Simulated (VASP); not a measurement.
# TiAu (P-6m2) in VASP: notebook, part 2 of 2

VASP 6.6.1. The steps go on from the part before.

## (4) Relaxation of cell and atoms, PBEsol+D3(BJ)

This run uses another cell than the first one, of 17.59 Å³/atom.

File INCAR:

```
SYSTEM = TiAu
ALGO     = Normal         ! electronic algorithm
EDIFF    = 1E-7           ! SCF threshold, eV
EDIFFG   = -0.02          ! ionic threshold
ENCUT    = 600            ! plane-wave cutoff, eV
GGA      = PS             ! functional
IBRION   = 2              ! ionic algorithm
ISIF     = 3              ! what is computed and relaxed
ISMEAR   = 1              ! smearing method
IVDW     = 12             ! dispersion correction
LASPH    = .TRUE.         ! aspherical terms in the spheres
LCHARG   = .FALSE.        ! write CHGCAR
LREAL    = .FALSE.        ! projectors in reciprocal space
LWAVE    = .FALSE.        ! write WAVECAR
NELM     = 80             ! most SCF steps
NSW      = 80             ! ionic steps
PREC     = Accurate       ! precision mode
SIGMA    = 0.1            ! smearing width, eV
```

File KPOINTS:

```
k-points
0
G
  13 13 7
  0 0 0
```

File POSCAR:

```
TiAu
1.0
    2.9864760000      0.0000000000      0.0000000000
   -1.4932380000      2.5863640000      0.0000000000
    0.0000000000      0.0000000000      4.5540180000
Ti Au
1 1
Direct
    0.0000000000      0.0000000000      0.0000000000
    0.3333333333      0.6666666667      0.5000000000
```

Command:

```
> cat potpaw_PBE.64/Ti_sv/POTCAR potpaw_PBE.64/Au/POTCAR > POTCAR
> mpirun -np 1 vasp_std > vasp.out
```

Run time: 3.6 min. Hardware: 1 thread of Intel Xeon 6975P-C (Granite Rapids), shared host; peak memory 0.22 GiB.

Results (log left out):

```
Free energy                           : -13.9197 eV
Relaxed volume                        : 15.81 Å³/atom
Relaxed cell                          : a = 2.833 Å, b = 2.833 Å, c = 4.549 Å, α = 90.00°, β = 90.00°, γ = 120.00°
Space group after relaxing (to 0.1 Å) : P-6m2 (No. 187)
Energy gained by relaxing             : 79.7 meV/atom
Ionic steps                           : 11
Pressure after relaxing               : 0.0 GPa
Band gap on the k mesh                : zero (an odd number of electrons rules out a gap without spin polarisation)
Dispersion energy per atom            : -0.667 eV
```

The path:
```
step  energy change (eV)  largest force (eV/Å)  pressure (GPa)  volume (Å³)
   1              0.0000                0.0000          -12.89        35.18
   2              0.1097                0.0000           25.35        28.45
   3             -0.1422                0.0000           -0.50        32.04
   4             -0.1423                0.0000           -0.14        31.97
   5             -0.1423                0.0000            0.19        31.91
   6             -0.1490                0.0000            0.22        31.80
   7             -0.1587                0.0000            0.88        31.43
   8             -0.1591                0.0000            0.69        31.50
   9             -0.1591                0.0000            0.72        31.49
  10             -0.1578                0.0000           -1.60        31.91
  11             -0.1594                0.0000           -0.01        31.61
```

Final structure:
```yaml
crystal:
  lattice:
    - [2.83291, 0.00000, 0.00000]
    - [-1.41646, 2.45337, 0.00000]
    - [0.00000, 0.00000, 4.54859]
  atoms:
    - { symbol: Ti, position: [0.00000, 0.00000, 0.00000] }
    - { symbol: Au, position: [0.33333, 0.66667, 0.50000] }
```

Levels at points of the mesh, in eV from the Fermi level:
```tsv
k point	band 9	band 10	band 11	band 12	band 13	band 14	band 15
(0.00, 0.00, 0.00)	-3.80	-3.80	-1.25	-0.39	1.00	1.00	2.69
```

Caveat: the PAW data sets were made with another functional, which shifts forces and pressure a little; spin-orbit coupling is left out, which moves the levels of the heavy elements.

## (5) Relaxation of cell and atoms, r2SCAN+D4

This run uses another cell than the first one, of 17.59 Å³/atom.

POSCAR is that of step 4.

File INCAR.step1:

```
SYSTEM = TiAu
PREC     = Accurate       ! precision mode
ENCUT    = 600            ! plane-wave cutoff, eV
ISMEAR   = 1              ! smearing method
SIGMA    = 0.1            ! smearing width, eV
LREAL    = .False.        ! projectors in reciprocal space
LASPH    = .True.         ! aspherical terms in the spheres
NELM     = 60             ! most SCF steps
GGA      = PE             ! functional
ALGO     = Normal         ! electronic algorithm
EDIFF    = 1E-4           ! SCF threshold, eV
LWAVE    = .True.         ! write WAVECAR
LCHARG   = .False.        ! write CHGCAR
```

File INCAR.step2:

```
SYSTEM = TiAu
PREC     = Accurate       ! precision mode
ENCUT    = 600            ! plane-wave cutoff, eV
EDIFF    = 1E-6           ! SCF threshold, eV
ISMEAR   = 1              ! smearing method
SIGMA    = 0.1            ! smearing width, eV
LREAL    = .False.        ! projectors in reciprocal space
LASPH    = .True.         ! aspherical terms in the spheres
NELM     = 60             ! most SCF steps
ALGO     = Normal         ! electronic algorithm
ISIF     = 3              ! what is computed and relaxed
LWAVE    = .False.        ! write WAVECAR
LCHARG   = .False.        ! write CHGCAR
METAGGA  = R2SCAN         ! meta-GGA
LMIXTAU  = .True.       
IVDW     = 13             ! dispersion correction
VDW_S6   = 1.0          
VDW_S8   = 0.6018749    
VDW_A1   = 0.51559235   
VDW_A2   = 5.77342911   
IBRION   = 2              ! ionic algorithm
NSW      = 80             ! ionic steps
EDIFFG   = -0.02          ! ionic threshold
ISTART   = 1
```

File KPOINTS:

```
Automatic mesh
0
Gamma
  13 13 7
  0 0 0
```

Command:

```
> cat potpaw_PBE.64/Ti_sv/POTCAR potpaw_PBE.64/Au/POTCAR > POTCAR
> cp INCAR.step1 INCAR
> mpirun -np 1 vasp_std > vasp.out
> cp INCAR.step2 INCAR
> mpirun -np 1 vasp_std > vasp.out
```

Run time: 13 min. Hardware: 1 thread of Intel Xeon 6975P-C (Granite Rapids), shared host; peak memory 0.22 GiB.

Results (log left out):

```yaml
Free_energy: -64.1219 eV
Relaxed_volume: 17.24 Å³/atom
Relaxed_cell: a = 3.018 Å, b = 3.018 Å, c = 4.371 Å, α = 90.00°, β = 90.00°, γ = 120.00°
Space_group_after_relaxing_to_0.1_Å: P-6m2 (No. 187)
Energy_gained_by_relaxing: 11.8 meV/atom
Ionic_steps: 12
Pressure_after_relaxing: 0.0 GPa
Band_gap_on_the_k_mesh: zero (an odd number of electrons rules out a gap without spin polarisation)
Dispersion_energy_per_atom: -0.141 eV
```

Step by step:
```tsv
step	energy change (eV)	largest force (eV/Å)	pressure (GPa)	volume (Å³)
1	0.0000	0.0000	-4.22	35.18
2	0.0057	0.0000	6.47	32.86
3	-0.0180	0.0000	0.33	34.07
4	-0.0180	0.0000	0.44	34.05
5	-0.0207	0.0000	0.41	34.14
6	-0.0230	0.0000	0.34	34.27
7	-0.0233	0.0000	0.35	34.53
8	-0.0234	0.0000	0.32	34.48
9	-0.0235	0.0000	0.32	34.37
10	-0.0235	0.0000	0.34	34.41
11	-0.0231	0.0000	-0.79	34.68
12	-0.0236	0.0000	-0.04	34.48
```

Final structure:
```
Ti Au
1.0
     3.01804    0.00000    0.00000
    -1.50902    2.61370    0.00000
     0.00000    0.00000    4.37108
Ti Au
1 1
Cartesian
  0.0000 0.0000 0.0000
  0.0000 1.7425 2.1855
```

Levels at points of the mesh, in eV from the Fermi level:
| k point | band 10 | band 11 | band 12 | band 13 | band 14 | band 15 |
| --- | --- | --- | --- | --- | --- | --- |
| (0.00, 0.00, 0.00) | -4.27 | -0.67 | 0.50 | 0.81 | 0.81 | 2.18 |

Caveat: the PAW data sets were made with another functional, which shifts forces and pressure a little; spin-orbit coupling is left out, which moves the levels of the heavy elements.

## (6) Overview

```csv
task,level,cell,cutoff (eV),gap on the mesh (eV),pressure (GPa),relaxed volume (Å³/atom)
single point,r2SCAN+D4,"a = 3.002, b = 3.002, c = 4.396 Å, angles 90.0, 90.0, 120.0°, 2 atoms",520,none,0.3,-
relaxation of cell and atoms,BLYP+D3(BJ),"relaxed from a = 2.986, b = 2.986, c = 4.554 Å, angles 90.0, 90.0, 120.0°, 2 atoms",600,none,0.1,16.54
relaxation of cell and atoms,PBEsol+D3(BJ),"relaxed from a = 2.986, b = 2.986, c = 4.554 Å, angles 90.0, 90.0, 120.0°, 2 atoms",600,none,0.0,15.81
relaxation of cell and atoms,r2SCAN+D4,"relaxed from a = 2.986, b = 2.986, c = 4.554 Å, angles 90.0, 90.0, 120.0°, 2 atoms",600,none,0.0,17.24
```

Alike in all rows: potentials or basis VASP PAW PBE potentials, release 64 (Ti_sv, Au); no spin polarisation; k mesh 13 × 13 × 7; smearing methfessel-paxton 0.1 eV.

Caveats: the PAW data sets were made with another functional, which shifts forces and pressure a little; spin-orbit coupling is left out, which moves the levels of the heavy elements; the dispersion term is far too large for a dense solid, which distorts pressure and volume (at least some runs).

Total energies depend on the potentials used, so only differences within one code and one set of settings carry meaning.
